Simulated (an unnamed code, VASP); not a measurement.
# CrB2: VASP beside the unnamed code

Aim: how closely do two programs agree when they are given the same cell, functional and k mesh?

Method: plane waves, with VASP 6.6.1 beside it; single point at PBE and single point at PBE, spin-orbit coupling, in the unnamed code.

## 1. The starting structure

It takes space group P6/mmm (No. 191, hexagonal). Conventional cell: a = 2.970 Å, b = 2.970 Å, c = 3.070 Å, α = 90.00°, β = 90.00°, γ = 120.00°. Nearest to Cr lie 12 B at 2.30 Å. Nearest to B lie 3 B at 1.71 Å and 6 Cr at 2.30 Å. Farther neighbours are not listed.

## 2. VASP: single point, PBE

With cell and atoms fixed, the geometry can't cause a difference; cores, projectors, grids and the points listed under the comparison can.

Lines of VASP's logs that name or quote its potential files are left out.

INCAR reads:

```
SYSTEM = CrB2
PREC = Accurate
ENCUT = 390
EDIFF = 1E-06
NELM = 150
ISMEAR = -1
SIGMA = 0.05
LREAL = .FALSE.
ALGO = Normal
GGA = PE
NBANDS = 15
ISPIN = 2
MAGMOM = 2.5 0 0
LASPH = .TRUE.
LMAXMIX = 4
LORBIT = 11
LWAVE = .FALSE.
LCHARG = .TRUE.
KPAR = 4
AMIX = 0.2
BMIX = 1E-04
AMIX_MAG = 0.8
BMIX_MAG = 1E-04
```

POSCAR reads:

```
CrB2
1.0
    2.9700000000      0.0000000000      0.0000000000
   -1.4850000000      2.5720954492      0.0000000000
    0.0000000000      0.0000000000      3.0700000000
Cr B
1 2
Direct
    0.0000000000      0.0000000000      0.0000000000
    0.3333333333      0.6666666667      0.5000000000
    0.6666666667      0.3333333333      0.5000000000
```

KPOINTS reads:

```
Automatic mesh
0
Gamma
14 14 12
0 0 0
```

Potentials, in the order of the species: Cr_pv and B (PBE family, release 64).

The run is started by

```
$ mpirun -np 4 vasp_std
```

Numbers of over 12 decimals in the logs are rounded to 6 here.

Output:

```text
[banner, memory and clock lines left out]
running    4 mpi-ranks, on    1 nodes
 distrk:  each k-point on    1 cores,    4 groups
 distr:  one band on    1 cores,    1 groups

 POSCAR found type information on POSCAR CrB
 POSCAR found :  2 types and       3 ions
 LDA part: xc-table for (Slater+PW92), standard interpolation
 POSCAR, INCAR and KPOINTS ok, starting setup
 FFT: planning ... GRIDC
 FFT: planning ... GRID_SOFT
 FFT: planning ... GRID
 WAVECAR not read
 entering main loop
       N       E                     dE             d eps       ncg     rms          rms(c)
DAV:   1     0.998310591917E+02    0.99831E+02   -0.80835E+03 10125   0.101E+03
DAV:   2    -0.260157329814E+02   -0.12585E+03   -0.12161E+03 10752   0.305E+02
DAV:   3    -0.297318517183E+02   -0.37161E+01   -0.36403E+01 13287   0.559E+01
DAV:   4    -0.297705862537E+02   -0.38735E-01   -0.38686E-01 11850   0.549E+00
DAV:   5    -0.297713677064E+02   -0.78145E-03   -0.78143E-03 14106   0.617E-01    0.245E+01
DAV:   6    -0.239449962044E+02    0.58264E+01   -0.24449E+01 12167   0.503E+01    0.639E+00
DAV:   7    -0.239853774009E+02   -0.40381E-01   -0.85150E-01 11207   0.924E+00    0.540E+00
DAV:   8    -0.239675923069E+02    0.17785E-01   -0.58696E-02 13524   0.207E+00    0.351E+00
DAV:   9    -0.239561255040E+02    0.11467E-01   -0.61669E-02 10633   0.310E+00    0.102E+00
DAV:  10    -0.239603090864E+02   -0.41836E-02   -0.69030E-03 12479   0.888E-01    0.341E-01
DAV:  11    -0.239595337720E+02    0.77531E-03   -0.21063E-03 11725   0.383E-01    0.166E-01
DAV:  12    -0.239595326313E+02    0.11407E-05   -0.38017E-04 11655   0.249E-01    0.501E-02
DAV:  13    -0.239595281353E+02    0.44960E-05   -0.47942E-05 12542   0.650E-02    0.190E-02
DAV:  14    -0.239595242712E+02    0.38640E-05   -0.12027E-05 12142   0.250E-02    0.822E-03
DAV:  15    -0.239595236518E+02    0.61947E-06   -0.18551E-06  8354   0.139E-02
   1 F= -.23959524E+02 E0= -.23950750E+02  d E =-.175473E-01  mag=     1.2384
```

OUTCAR, selected parts (step 2):

```text
ion  position               nearest neighbor table
   1  0.000  0.000  0.000-   2 2.30   3 2.30   2 2.30   3 2.30   2 2.30   2 2.30   3 2.30   3 2.30
                             3 2.30   3 2.30   2 2.30   2 2.30
   2  0.333  0.667  0.500-   3 1.71   3 1.71   3 1.71   1 2.30   1 2.30   1 2.30   1 2.30   1 2.30
                             1 2.30
   3  0.667  0.333  0.500-   2 1.71   2 1.71   2 1.71   1 2.30   1 2.30   1 2.30   1 2.30   1 2.30
                             1 2.30

  LATTYP: Found a hexagonal cell.
 ALAT       =     2.9700000000
 C/A-ratio  =     1.0336700337

 Subroutine GETGRP returns: Found 24 space group operations
 (whereof 24 operations were pure point group operations)

The static configuration has the point symmetry D_6h.

 Found    168 irreducible k-points:

   k-points           NKPTS =    168   k-points in BZ     NKDIM =    168   number of bands    NBANDS=     15

   dimension x,y,z NGX =    20 NGY =   20 NGZ =   20
   dimension x,y,z NGXF=    40 NGYF=   40 NGZF=   40

   ENCUT  =  390.0 eV  28.66 Ry    5.35 a.u.   4.78  4.78  4.94*2*pi/ulx,y,z

   NELECT =      18.0000    total number of electrons

 k-points in reciprocal lattice and weights: Automatic mesh
   0.00000000  0.00000000  0.00000000       0.000
   0.07142857  0.00000000  0.00000000       0.003
   0.14285714 -0.00000000  0.00000000       0.003
   0.21428571 -0.00000000  0.00000000       0.003
   0.28571429 -0.00000000  0.00000000       0.003
   0.35714286 -0.00000000  0.00000000       0.003
   0.42857143 -0.00000000  0.00000000       0.003
   0.50000000 -0.00000000  0.00000000       0.001
   0.07142857  0.07142857  0.00000000       0.003
[...]
0.28571429  0.28571429  0.50000000       0.003
   0.35714286  0.28571429  0.50000000       0.003

 average (electrostatic) potential at core
       1 -66.7131       2 -22.6081       3 -22.6081

 E-fermi :  10.3145

 spin component 1
 k-point     1 :       0.0000    0.0000    0.0000
  band No.  band energies     occupation
    ...
      6       6.4973      1.00000
      7       6.6199      1.00000
      8       7.5649      1.00000
      9       9.8969      0.99976
     10       9.8969      0.99976
     11      12.3971      0.00000
     12      12.3971      0.00000
     13      15.5926      0.00000
     14      15.5926      0.00000
     15      17.5981      0.00000

 k-point     2 :       0.0714    0.0000    0.0000
  band No.  band energies     occupation
    ...
      6       6.5050      1.00000
      7       6.6558      1.00000
      8       7.4169      1.00000
      9       9.8778      0.99984
     10      10.1520      0.96274
     11      11.9979      0.00000
     12      12.0379      0.00000
     13      15.9445      0.00000
     14      16.1874      0.00000
     15      16.6531      0.00000

 k-point     3 :       0.1429   -0.0000    0.0000
  band No.  band energies     occupation
    ...
      5       5.6222      1.00000
      6       6.5176      1.00000
      7       6.7463      1.00000
      8       7.1090      1.00000
      9       9.8248      0.99994
     10      10.7694      0.00011
     11      11.2686      0.00000
     12      11.3918      0.00000
     13      16.4759      0.00000
     14      16.6619      0.00000
    ...

 k-point     4 :       0.2143   -0.0000    0.0000
  band No.  band energies     occupation
    ...
      5       4.6686      1.00000
      6       6.5098      1.00000
      7       6.8028      1.00000
      8       6.8225      1.00000
      9       9.7491      0.99999
     10      10.6935      0.00051
     11      10.8454      0.00002
     12      11.5495      0.00000
     13      16.6406      0.00000
     14      16.8666      0.00000
    ...

 k-point     5 :       0.2857   -0.0000    0.0000
  band No.  band energies     occupation
    ...
      5       3.5331      1.00000
      6       6.4637      1.00000
      7       6.5614      1.00000
      8       6.8091      1.00000
      9       9.6667      1.00000
     10      10.4473      0.06566
     11      10.4979      0.02494
     12      12.3596      0.00000
     13      16.6459      0.00000
     14      17.1069      0.00000
    ...

 k-point     6 :       0.3571   -0.0000    0.0000
  band No.  band energies     occupation
    ...
      5       2.3224      1.00000
      6       6.3885      1.00000
      7       6.3977      1.00000
      8       6.7064      1.00000
      9       9.5934      1.00000
     10      10.3312      0.41773
     11      10.4942      0.02680
     12      13.0771      0.00000
     13      16.5951      0.00000
     14      16.6474      0.00000
    ...

  Total       -0.5827586     -0.5827586     -1.0401120      0.0000000      0.0000000      0.0000000
  in kB      -39.8123099    -39.8123099    -71.0573151      0.0000000      0.0000000      0.0000000
  external PRESSURE =     -50.2273116 kB  Pullay stress =       0.0000000 kB

  energy-cutoff  :      390.00
  volume of cell :       23.45
      direct lattice vectors                 reciprocal lattice vectors
     2.970000000  0.000000000  0.000000000     0.336700337  0.194394030  0.000000000
    -1.485000000  2.572095449  0.000000000     0.000000000  0.388788060  0.000000000
     0.000000000  0.000000000  3.070000000     0.000000000  0.000000000  0.325732899

 POSITION                                       TOTAL-FORCE (eV/Angst)
 -----------------------------------------------------------------------------------
      0.00000      0.00000      0.00000        -0.000000      0.000000      0.000000
     -0.00000      1.71473      1.53500         0.000000     -0.000000      0.000000
      1.48500      0.85737      1.53500        -0.000000      0.000000      0.000000
 -----------------------------------------------------------------------------------
    total drift:                               -0.000000      0.000000      0.000000

  FREE ENERGIE OF THE ION-ELECTRON SYSTEM (eV)
  ---------------------------------------------------
  free  energy   TOTEN  =       -23.9595236518 eV

  energy  without entropy=      -23.9419763862  energy(sigma->0) =      -23.95075002

 total charge
# of ion       s       p       d       tot
------------------------------------------
    1        0.274   6.343   4.348  10.965
    2        0.687   1.340   0.000   2.027
    3        0.687   1.340   0.000   2.027
--------------------------------------------------
tot          1.648   9.024   4.348  15.020

 magnetization (x)
# of ion       s       p       d       tot
------------------------------------------
    1        0.007   0.009   1.241   1.257
    2       -0.004  -0.016   0.000  -0.020
    3       -0.004  -0.016   0.000  -0.020
--------------------------------------------------
tot         -0.002  -0.023   1.241   1.217

[... 6 further parts left out ...]
```

The run ends at a pressure of -5.02 GPa.

## 3. The unnamed code: single point, PBE

The unnamed code runs on its default PAW (the set named soft_2) files.

The same cell, functional, mesh and smearing now go to the unnamed code, which takes its cutoff from its data sets.

input.yaml reads:

```yaml
crystal:
  lattice:
    - [2.97, 0.0, 0.0]
    - [-1.485, 2.5720954492, 0.0]
    - [0.0, 0.0, 3.07]
  atoms:
    - { symbol: Cr, position: [0.0, 0.0, 0.0], spin: 2.5 }
    - { symbol: B, position: [0.3333333333, 0.6666666667, 0.5] }
    - { symbol: B, position: [0.6666666667, 0.3333333333, 0.5] }
hamiltonian:
  xc: pbe
  pseudopotentials: { kind: paw }
magnetization:
  spin_polarized: true
kpoints:
  mp_grid: { grid: [14, 14, 12] }
scf:
  occupations: { method: fermi_dirac, width: 0.05 }
  n_extra_bands: 7
output:
  forces: true
  stress: true
  eigenvalues: true
  write_density: true
  write_potential: true
  elf: true
  volumetric_format: npy
```

The run is started by

```
$ dft run input.yaml --threads 4 --pin off --max-ram 9216MiB --backend cpu --events-out ev --progress --plain --runs-dir out
```

Output:

```text
scf.n_extra_bands = 7 over 10 filled bands (N_el = 20.0): the run solves 17 bands
Engine: dft, aarch64-unknown-linux-gnu
Pseudopotentials: kind: paw
Pseudopotential: Cr, paw, valence charge 14, recommended cutoff 420 eV (normal), Cr.paw
Pseudopotential: B, paw, valence charge 3, recommended cutoff 420 eV (normal), B.paw
Functional definition: PBE
  parameter kappa = 0.804
  parameter beta = 0.066725
  exchange = pbe_x(kappa = kappa, mu = beta*pi^2/3)
  correlation = pbe_c(beta = beta)
Crystal: 3 atoms, lattice volume = 23.452 Å³
Basis set: ecut = 420 eV, 443 PW (Γ), exchange–correlation on 40×40×48 points (8 copies of the dense FFT grid, shifted against one another)
Bands: 17, of which v1, the nominal top of the filled ones, is band 10 counted from 1 (9 counted from 0)
Symmetry: 24 space group operations
Space group: P6/mmm (ITA 191), of the structure as read, at distance tolerance 2.9e-5 Å
Magnetic group: BNS 191.233 (UNI 1463), of the structure as read, at distance tolerance 2.9e-5 Å
k-points: 168 of 2352
Non-local potential: Cr, projectors of the file, l = 0: 3, l = 1: 2, l = 2: 3, l = 3: 1
Non-local potential: B, projectors of the file, l = 0: 2, l = 1: 2, l = 2: 1
PAW form: soft (Blöchl's): semilocal exchange-correlation on the pseudo side does not see the compensation charge
PAW one-centre angular grid: Cr, 590 points (default); XC on 64 Gauss nodes
PAW one-centre angular grid: B, 110 points (default); XC on 64 Gauss nodes
Initial density: superposition of atomic densities (chi_scale 0.1, normalization cell)
Starting moments: Σ|m| = 2.5 μB on 1 of 3 sites
Initial wavefunctions: pseudopotential atomic-orbital guess
Functional: x = pbe(κ = 0.804, μ = 0.219515), c = pbe(β = 0.066725)
SCF iter   1: F=—  HF=-3696.181682 eV  |F-HF|=—  |Δ(HF+E_count)|=         —  Δρ=2.39e-1 (↑2.39e-1 ↓6.19e-2)  dr2=2.12e1  dr2_m=2.81e0  M=0.441 μB ∫|m|=0.454 μB  β_m=0.30  ethr=3.10e-3  ⟨swp⟩=4.1  Hψ=23965  notcnv=0
Mixer restart at iter 1: flushing history
preconditioner: auto → none  [metal: Δε(μ)=0.003 eV  Ē_g=11.713 eV  σ=0.050 eV  W_gap=0.01  n_scr=8 (ndim 8)  ℏωp=26.6 eV  f_vac=0.000  D(μ)=1.82/eV (n_scr^D=20)  sad-step TF]
SCF iter   2: F=—  HF=-3692.173839 eV  |F-HF|=—  |Δ(HF+E_count)|=    4.01e0  Δρ=1.13e-1 (↑1.13e-1 ↓4.08e-2)  dr2=5.90e0  dr2_m=7.01e-1  M=0.771 μB ∫|m|=0.784 μB  β_m=0.43  ethr=3.10e-3  ⟨swp⟩=3.0  Hψ=14746  notcnv=0  defer=352
SCF iter   3: F=—  HF=-3690.224104 eV  |F-HF|=—  |Δ(HF+E_count)|=    1.95e0  Δρ=4.74e-2 (↑4.74e-2 ↓1.50e-2)  dr2=2.26e-1  dr2_m=1.51e-1  M=1.370 μB ∫|m|=1.457 μB  β_m=0.52  ethr=3.10e-3  ⟨swp⟩=3.2  Hψ=13299  notcnv=0  defer=334
SCF iter   4: F=—  HF=-3690.491130 eV  |F-HF|=—  |Δ(HF+E_count)|=   2.67e-1  Δρ=2.15e-2 (↑2.15e-2 ↓7.35e-3)  dr2=1.46e-1  dr2_m=1.63e-2  M=1.359 μB ∫|m|=1.467 μB  β_m=0.51  ethr=1.13e-3  ⟨swp⟩=2.4  Hψ=13114  notcnv=0  defer=411
SCF iter   5: F=—  HF=-3690.576686 eV  |F-HF|=—  |Δ(HF+E_count)|=   8.56e-2  Δρ=5.98e-3 (↑4.38e-3 ↓5.98e-3)  dr2=7.31e-3  dr2_m=3.93e-3  M=1.292 μB ∫|m|=1.393 μB  β_m=0.76  ethr=7.28e-4  ⟨swp⟩=3.0  Hψ=10506  notcnv=0  defer=414
SCF iter   6: F=—  HF=-3690.598051 eV  |F-HF|=—  |Δ(HF+E_count)|=   2.14e-2  Δρ=1.72e-3 (↑1.72e-3 ↓1.49e-3)  dr2=1.95e-3  dr2_m=6.63e-5  M=1.243 μB ∫|m|=1.334 μB  β_m=0.68  ethr=3.66e-5  ⟨swp⟩=2.5  Hψ=12966  notcnv=0  defer=420
SCF iter   7: F=—  HF=-3690.597710 eV  |F-HF|=—  |Δ(HF+E_count)|=   3.42e-4  Δρ=1.02e-3 (↑9.04e-4 ↓1.02e-3)  dr2=1.51e-5  dr2_m=1.88e-4  M=1.231 μB ∫|m|=1.319 μB  β_m=0.84  ethr=9.73e-6  ⟨swp⟩=2.4  Hψ=7828  notcnv=0  defer=420
SCF iter   8: F=—  HF=-3690.597723 eV  |F-HF|=—  |Δ(HF+E_count)|=   1.33e-5  Δρ=4.40e-4 (↑3.07e-4 ↓4.40e-4)  dr2=5.24e-6  dr2_m=2.94e-5  M=1.222 μB ∫|m|=1.308 μB  β_m=0.90  ethr=7.54e-8  ⟨swp⟩=2.0  Hψ=7832  notcnv=0  defer=420
SCF iter   9: F=—  HF=-3690.597724 eV  |F-HF|=—  |Δ(HF+E_count)|=   1.10e-6  Δρ=9.91e-5 (↑8.77e-5 ↓9.91e-5)  dr2=1.12e-7  dr2_m=1.84e-6  M=1.218 μB ∫|m|=1.302 μB  β_m=0.95  ethr=2.62e-8  ⟨swp⟩=2.1  Hψ=7649  notcnv=0  defer=420
SCF iter  10: F=—  HF=-3690.597724 eV  |F-HF|=—  |Δ(HF+E_count)|=   1.75e-7  Δρ=8.48e-6 (↑4.31e-6 ↓8.48e-6)  dr2=2.54e-8  dr2_m=2.48e-9  M=1.217 μB ∫|m|=1.301 μB  β_m=0.92  ethr=5.62e-10  ⟨swp⟩=2.0  Hψ=9043  notcnv=0  defer=420
SCF iter  11: F=-3690.597724 eV  HF=-3690.597724 eV  |F-HF|=2.35e-8  |Δ(HF+E_count)|=   2.06e-9  Δρ=6.34e-6 (↑6.34e-6 ↓3.53e-6)  dr2=2.57e-8  dr2_m=4.40e-10  M=1.217 μB ∫|m|=1.301 μB  ethr=1.27e-10  ⟨swp⟩=8.3  Hψ=32335  notcnv=0
SCF 1 converged in 11 iterations: F = -3690.597724 eV  dr2 = 2.57e-8
  greatest PAW one-centre occupation: 1.000 electrons in one spin orbital (limit 2), on the Cr atom at site 0 (counted from 0), in its partial waves of l = 0
SCF converged after 11 iterations
Magnetization: 1.2169 μB (10.6085 up, 9.3915 down)
Absolute magnetization: 1.3009 μB (∫|ρ↑−ρ↓|, with the PAW one-centre terms)
Spin contamination: 0.0162 ħ² per cell (⟨S²⟩ above its minimum at these occupations)
Per-site moments (μB) at R_I (Å): [(1.150177, 0.949335), (-0.011693, 0.707326), (-0.011693, 0.707326)]
Free energy (F): -3690.597724 eV
Harris-Foulkes:  -3690.597724 eV  (|F-HF|=2.35e-8)
Internal energy: -3690.580268 eV  (E = F + TS)
E sigma→0 (E₀):  -3690.588996 eV
Entropy (-TS):   -0.017456 eV (-5.819 meV/atom)
Fermi energy:    16.470382 eV
--- Per-component energies (eV) ---
  E_band       = -138.861571
  E_kinetic    = 445.350705
  E_local      = -1464.108490  (includes V_loc(G=0)·N_el)
  E_nonlocal   = 102.126806
  E_hartree    = 640.385638
  E_xc         = -205.740238
  E_vxc        = -256.879955  (∫ρ·V_xc dr)
  E_paw        = -1353.241362  (= ΣΔE_a)
  E_vpaw       = -246.114525  (= ΣTr[D̂ρ^β])
  E_aug_tail   = 0.000403  (compensation charges beyond the density's cutoff)
  E_ewald      = -1855.353730
  E_smearing   = -0.017456  (= −TS)
  E_closure    = -0.000000  (closes the sum)
  Σ components = -3690.597724   (vs F -3690.597724, Δ=0.00e0)
--- Forces (eV/Å), atoms counted from 1 ---
  atom   1  Cr    -0.00000000    -0.00000000     0.00000000
  atom   2  B      0.00000000    -0.00000000    -0.00000000
  atom   3  B     -0.00000000     0.00000000     0.00000000
  max |Σ_I F_I| component: 7.40e-17 eV/Å
--- Stress (GPa, compression-positive) ---
       -3.547498       0.000000      -0.000000
        0.000000      -3.547498      -0.000000
       -0.000000      -0.000000      -6.420002
  P = ⅓ Tr σ = -4.5050 GPa (-45.050 kbar)
--- Band table (eV; the first three rows and the last of 336) ---
  k-point 0 ↑: bands = [... 6 lower, 12.6377, 12.7591, 13.6957, 16.0628, 16.0628, 18.5495, 18.5495, 21.7278, ... 3 higher]
  k-point 1 ↑: bands = [... 6 lower, 12.7134, 12.7134, 14.0967, 15.9139, 15.9139, 18.4148, 18.4148, 22.0002, ... 3 higher]
  k-point 2 ↑: bands = [... 6 lower, 12.9377, 12.9377, 14.6206, 15.5559, 15.5559, 18.0311, 18.0311, 22.7167, ... 3 higher]
  k-point 167 ↓: bands = [... 6 lower, 9.8295, 12.2328, 12.3718, 18.0933, 18.9618, 19.1768, 19.3062, 19.7582, ... 3 higher]
```

It took 4.5 s on 4 threads of Arm Neoverse V1, shared host; peak memory 0.37 GiB.

The run ends at a pressure of -4.50 GPa.

## 4. Differences

Known differences besides the PAW data sets themselves: the data sets hold 20 valence electrons in the unnamed code (default PAW (the set named soft_2) files) and 18 in VASP; the cutoff is 420 eV in the unnamed code and 390 eV in VASP; site moments are counted in spheres of each program's own size. Total energies have different zeros and are not compared.

Both answers:

```csv
quantity,unnamed code,VASP,difference
pressure (GPa),-4.50,-5.02,+0.52
total moment (μB),1.22,1.24,-0.02
moment on Cr1 (μB),1.15,1.26,-0.11
```

The unnamed code's pressure holds a Pulay correction of 0.25 GPa; VASP's holds none.

## 5. What moves the difference

An all-electron run, which needs no data sets, serves as referee.

```
                              run  difference in moment on Cr1 (μB)
                         as above                             -0.11
The unnamed code's all-electron LAPW method                            -0.046
```

The further unnamed-code run took 24 s on 4 threads of Arm Neoverse V1, shared host.

(Continued in part 2 of 2.)

[Lines on the potential files, build, host, timing and source positions are cut from VASP's logs without a mark.]

[Logs are printed without paths, hosts, clocks, repeated set-up lines and the standing remarks that a program may print on its own settings, such as how far it seeks lower states.]

[Hosts, paths, dates, database ids (printed as entryN), source tags and the programs' standing remarks are cut or masked in the printed files.]
